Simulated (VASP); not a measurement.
# MgV2O4 (Fd-3m) in VASP: relaxation of the atoms with PBEsol+U

Aim: the relaxation of the atoms of MgV2O4 with PBEsol+U.

All numbers are computed with VASP 6.6.1; they aren't measurements. Logs are shortened: lines on timing, memory, paths and dates and some standing lists are left out, and cuts for length are marked.

## Step 1: The cell of the first run

The structure is cubic, space group Fd-3m (No. 227). The conventional cell has a = 8.420 Å, b = 8.420 Å, c = 8.420 Å, α = 90.00°, β = 90.00°, γ = 90.00°. Within 2.7 Å of V (site symmetry -3m) lie 6 O at 2.03 Å. Within 2.6 Å of Mg (site symmetry -43m) lie 4 O at 1.95 Å. O (site symmetry 3m) has 1 Mg at 1.95 Å and 3 V at 2.03 Å within 2.6 Å.

## Step 2: Relaxation of the atoms, PBEsol+U, collinear spin, ferromagnetic start

INCAR reads:

```
PREC = Accurate
ENCUT = 520
EDIFF = 1E-6
ISMEAR = -1
SIGMA = 0.02
LREAL = F
LASPH = T
NELM = 150
ALGO = Normal
ISIF = 2
LWAVE = F
LCHARG = F
ISPIN = 2
MAGMOM = 2 2 2 2 0 0 0 0 0 0 0 0 0 0
LORBIT = 11
LMAXMIX = 4
LDAU = T
LDAUTYPE = 2
LDAUL = 2 -1 -1
LDAUU = 3.25 0 0
LDAUJ = 0 0 0
LDAUPRINT = 1
GGA = PS
IBRION = 2
NSW = 100
EDIFFG = -0.01
KPAR = 4
```

KPOINTS reads:

```
Automatic mesh
0
Gamma
  4 4 4
```

POSCAR reads:

```
MgV2O4
1.0
    0.0000000000      4.2100000000      4.2100000000
    4.2100000000      0.0000000000      4.2100000000
    4.2100000000      4.2100000000      0.0000000000
V Mg O
4 2 8
Direct
    0.1250000000      0.6250000000      0.1250000000
    0.1250000000      0.1250000000      0.6250000000
    0.6250000000      0.1250000000      0.1250000000
    0.1250000000      0.1250000000      0.1250000000
    0.7500000000      0.7500000000      0.7500000000
    0.5000000000      0.5000000000      0.5000000000
    0.3660000000      0.3660000000      0.9020000000
    0.8840000000      0.3480000000      0.8840000000
    0.3660000000      0.3660000000      0.3660000000
    0.3480000000      0.8840000000      0.8840000000
    0.3660000000      0.9020000000      0.3660000000
    0.8840000000      0.8840000000      0.3480000000
    0.9020000000      0.3660000000      0.3660000000
    0.8840000000      0.8840000000      0.8840000000
```

Potentials or basis: VASP PAW PBE potentials, release 64 (V_sv, Mg, O).

Started as:

```bash
> cat potpaw_PBE.64/V_sv/POTCAR potpaw_PBE.64/Mg/POTCAR potpaw_PBE.64/O/POTCAR > POTCAR
> mpirun -np 4 vasp_std > vasp.out
```

OUTCAR:

```text
PREC = Accurate
   ENCUT = 520
   EDIFF = 1E-6
   ISMEAR = -1
   LREAL = F
   LASPH = T
   NELM = 150
   ISIF = 2
   ISPIN = 2
   LORBIT = 11
   GGA = PS
   IBRION = 2
   NSW = 100
   EDIFFG = -0.01

 ion  position               nearest neighbor table
   1  0.125  0.625  0.125-   7 2.03   9 2.03  10 2.03  12 2.03  13 2.03  14 2.03
   2  0.125  0.125  0.625-   8 2.03   9 2.03  10 2.03  11 2.03  13 2.03  14 2.03
   3  0.625  0.125  0.125-   7 2.03   8 2.03   9 2.03  11 2.03  12 2.03  14 2.03
   4  0.125  0.125  0.125-   7 2.03   8 2.03  10 2.03  11 2.03  12 2.03  13 2.03
   5  0.750  0.750  0.750-   8 1.95  10 1.95  12 1.95  14 1.95   6 3.65   6 3.65   6 3.65   6 3.65

   6  0.500  0.500  0.500-   7 1.95   9 1.95  11 1.95  13 1.95   5 3.65   5 3.65   5 3.65   5 3.65

   7  0.366  0.366  0.902-   6 1.95   3 2.03   4 2.03   1 2.03
   8  0.884  0.348  0.884-   5 1.95   3 2.03   4 2.03   2 2.03
   9  0.366  0.366  0.366-   6 1.95   2 2.03   3 2.03   1 2.03
  10  0.348  0.884  0.884-   5 1.95   2 2.03   4 2.03   1 2.03
  11  0.366  0.902  0.366-   6 1.95   3 2.03   4 2.03   2 2.03
  12  0.884  0.884  0.348-   5 1.95   3 2.03   4 2.03   1 2.03
  13  0.902  0.366  0.366-   6 1.95   2 2.03   4 2.03   1 2.03
  14  0.884  0.884  0.884-   5 1.95   2 2.03   3 2.03   1 2.03

  LATTYP: Found a face centered cubic cell.
 ALAT       =     8.4200000000

  Lattice vectors:

 A1 = (   0.0000000000,   4.2100000000,   4.2100000000)
 A2 = (   4.2100000000,   0.0000000000,   4.2100000000)
 A3 = (   4.2100000000,   4.2100000000,   0.0000000000)

Analysis of symmetry for initial positions (statically):
=====================================================================
 Subroutine PRICEL returns:
 Original cell was already a primitive cell.

 Routine SETGRP: Setting up the symmetry group for a
 face centered cubic supercell.

 Subroutine GETGRP returns: Found 48 space group operations
 (whereof 24 operations were pure point group operations)
 out of a pool of 48 trial point group operations.

The static configuration has the point symmetry T_d .
 The point group associated with its full space group is O_h .

Analysis of symmetry for dynamics (positions and initial velocities):
=====================================================================
 Subroutine PRICEL returns:
 Original cell was already a primitive cell.

 Routine SETGRP: Setting up the symmetry group for a
 face centered cubic supercell.

 Subroutine GETGRP returns: Found 48 space group operations
 (whereof 24 operations were pure point group operations)
 out of a pool of 48 trial point group operations.

The dynamic configuration has the point symmetry T_d .
 The point group associated with its full space group is O_h .
[... 179 lines left out ...]
  Direction    XX          YY          ZZ          XY          YZ          ZX
  --------------------------------------------------------------------------------------
  -------------------------------------------------------------------------------------
  Total        0.5730697      0.5730697      0.5730697      0.0000000      0.0000000     -0.0000000
  in kB        6.1523597      6.1523597      6.1523597      0.0000000      0.0000000     -0.0000000
  external PRESSURE =       6.1523597 kB  Pullay stress =       0.0000000 kB
[... 215 lines left out ...]
--------------------------------------- Ionic step        3  -------------------------------------------

 number of electron     103.9999993 magnetization       7.9999992

 Free energy of the ion-electron system (eV)
  ---------------------------------------------------
  ext. energy  EPLUGINS =         0.00000000
  ---------------------------------------------------
  free energy    TOTEN  =      -108.16862907 eV

  energy without entropy =     -108.16214672  energy(sigma->0) =     -108.16538790

 E-fermi :   6.5809     XC(G=0): -11.4285

 val. band max:        6.5495648039   @ k =   0.5000   0.0000   0.0000
 cond. band min:       6.5864401870   @ k =   0.2500   0.0000   0.0000
 fundamental gap:      0.0368753830
 Fermi energy:         6.5809317816

 spin component 1

 k-point     1 :       0.0000    0.0000    0.0000
  band No.  band energies     occupation
      1     -59.2130      1.00000
      2     -59.1753      1.00000
      3     -59.1753      1.00000
      4     -59.1753      1.00000
      5     -33.3102      1.00000
      6     -33.2787      1.00000
[... 525 lines left out ...]
     63       9.1771      0.00000
     64       9.1771      0.00000
 Fermi energy:         6.5809317816

 spin component 2

 k-point     1 :       0.0000    0.0000    0.0000
  band No.  band energies     occupation
      1     -57.3068      1.00000
      2     -57.2667      1.00000
      3     -57.2667      1.00000
      4     -57.2667      1.00000
      5     -31.4533      1.00000
      6     -31.4533      1.00000
[... 525 lines left out ...]
     63      10.3467      0.00000
     64      10.3467      0.00000
 [bands above 64 left out]

------------------------ aborting loop because EDIFF is reached ----------------------------------------

  FORCE on cell =-STRESS in cart. coord.  units (eV):
  Direction    XX          YY          ZZ          XY          YZ          ZX
  --------------------------------------------------------------------------------------
  -------------------------------------------------------------------------------------
  Total        0.8873089      0.8873089      0.8873089      0.0000000     -0.0000000      0.0000000
  in kB        9.5259688      9.5259688      9.5259688      0.0000000     -0.0000000      0.0000000
  external PRESSURE =       9.5259688 kB  Pullay stress =       0.0000000 kB
[... 29 lines left out ...]
  FREE ENERGIE OF THE ION-ELECTRON SYSTEM (eV)
  ---------------------------------------------------
  free  energy   TOTEN  =      -108.1686290728 eV

  energy  without entropy=     -108.1621467196  energy(sigma->0) =     -108.16538790

 reached required accuracy - stopping structural energy minimisation

 total charge

# of ion       s       p       d       tot
------------------------------------------
    1        2.238   6.254   2.921  11.414
    2        2.238   6.254   2.921  11.414
    3        2.238   6.254   2.921  11.414
    4        2.238   6.254   2.921  11.414
    5        0.162   0.184   0.078   0.425
    6        0.162   0.184   0.078   0.425
    7        1.549   3.515   0.000   5.064
    8        1.549   3.515   0.000   5.064
    9        1.549   3.515   0.000   5.064
   10        1.549   3.515   0.000   5.064
   11        1.549   3.515   0.000   5.064
   12        1.549   3.515   0.000   5.064
   13        1.549   3.515   0.000   5.064
   14        1.549   3.515   0.000   5.064
--------------------------------------------------
tot         21.670  53.500  11.843  87.013

 magnetization (x)

# of ion       s       p       d       tot
------------------------------------------
    1        0.018   0.015   1.864   1.898
    2        0.018   0.015   1.864   1.898
    3        0.018   0.015   1.864   1.898
    4        0.018   0.015   1.864   1.898
    5        0.005   0.004   0.001   0.010
    6        0.005   0.004   0.001   0.010
    7       -0.002  -0.020   0.000  -0.022
    8       -0.002  -0.020   0.000  -0.022
    9       -0.002  -0.020   0.000  -0.022
   10       -0.002  -0.020   0.000  -0.022
   11       -0.002  -0.020   0.000  -0.022
   12       -0.002  -0.020   0.000  -0.022
   13       -0.002  -0.020   0.000  -0.022
   14       -0.002  -0.020   0.000  -0.022
--------------------------------------------------
tot          0.065  -0.091   7.461   7.435
```

OSZICAR:

```text
N       E                     dE             d eps       ncg     rms          rms(c)
DAV:   1     0.143199755282E+04    0.14320E+04   -0.58438E+04  2136   0.167E+03
DAV:   2     0.313047922990E+02   -0.14007E+04   -0.13406E+04  2248   0.518E+02
[... 27 lines left out ...]
DAV:   1    -0.108168479723E+03   -0.15221E-03   -0.13618E-01  2236   0.142E+00    0.961E-02
DAV:   2    -0.108168660462E+03   -0.18074E-03   -0.27057E-03  2416   0.234E-01    0.104E-01
DAV:   3    -0.108168639871E+03    0.20591E-04   -0.43136E-05  2468   0.348E-02    0.634E-02
DAV:   4    -0.108168627810E+03    0.12061E-04   -0.56311E-05  2408   0.327E-02    0.202E-02
DAV:   5    -0.108168629178E+03   -0.13681E-05   -0.11575E-05  2094   0.135E-02    0.757E-03
DAV:   6    -0.108168629073E+03    0.10490E-06   -0.21710E-07  1272   0.317E-03
   3 F= -.10816863E+03 E0= -.10816539E+03  d E =-.397720E-02  mag=     8.0000
```

It took 3.1 min on 4 MPI ranks of Intel Xeon Platinum 8259CL at 2.50GHz (Skylake/Cascade Lake), shared host; peak memory 0.47 GiB.

What came out:

| Quantity | Value |
| --- | --- |
| Free energy | -108.1686 eV |
| Energy gained by relaxing | 0.3 meV/atom |
| Ionic steps | 3 |
| Pressure after relaxing | 1.0 GPa |
| Band gap on the k mesh | zero (filled and empty bands overlap) |
| Net moment | 8.00 μB per cell |
| Site moments | V +1.90; Mg +0.01; O -0.02 μB |
| Valence electrons inside the program's atomic spheres | V 11.41; Mg 0.42; O 5.06 |

Step by step:
```
step  energy change (eV)  largest force (eV/Å)  pressure (GPa)
   1              0.0000                0.1634            0.62
   2             -0.0037                0.0442            1.05
   3             -0.0040                0.0016            0.95
```

Final structure:
```
V Mg O
1.0
     0.00000    4.21000    4.21000
     4.21000    0.00000    4.21000
     4.21000    4.21000    0.00000
V Mg O
4 2 8
Cartesian
  3.1575 1.0525 3.1575
  3.1575 3.1575 1.0525
  1.0525 3.1575 3.1575
  1.0525 1.0525 1.0525
  6.3150 6.3150 6.3150
  4.2100 4.2100 4.2100
  5.3418 5.3418 3.0782
  5.1832 7.4468 5.1832
  3.0782 3.0782 3.0782
  7.4468 5.1832 5.1832
  5.3418 3.0782 5.3418
  5.1832 5.1832 7.4468
  3.0782 5.3418 5.3418
  7.4468 7.4468 7.4468
```

Eigenvalues of the final occupation matrices:
```
    site  spin  trace               eigenvalues
site 1 d     1   2.41  0.23 0.23 0.52 0.52 0.91
site 1 d     2   0.54  0.05 0.05 0.05 0.20 0.20
site 2 d     1   2.41  0.23 0.23 0.52 0.52 0.91
site 2 d     2   0.54  0.05 0.05 0.05 0.20 0.20
site 3 d     1   2.41  0.23 0.23 0.52 0.52 0.91
site 3 d     2   0.54  0.05 0.05 0.05 0.20 0.20
site 4 d     1   2.41  0.23 0.23 0.52 0.52 0.91
site 4 d     2   0.54  0.05 0.05 0.05 0.20 0.20
```

Caveat: the PAW data sets were made with another functional, which shifts forces and pressure a little. The state reached can hang on the start; a lower one may exist.

The gap in the log of VASP goes by the Fermi energy; the results here count the filled bands.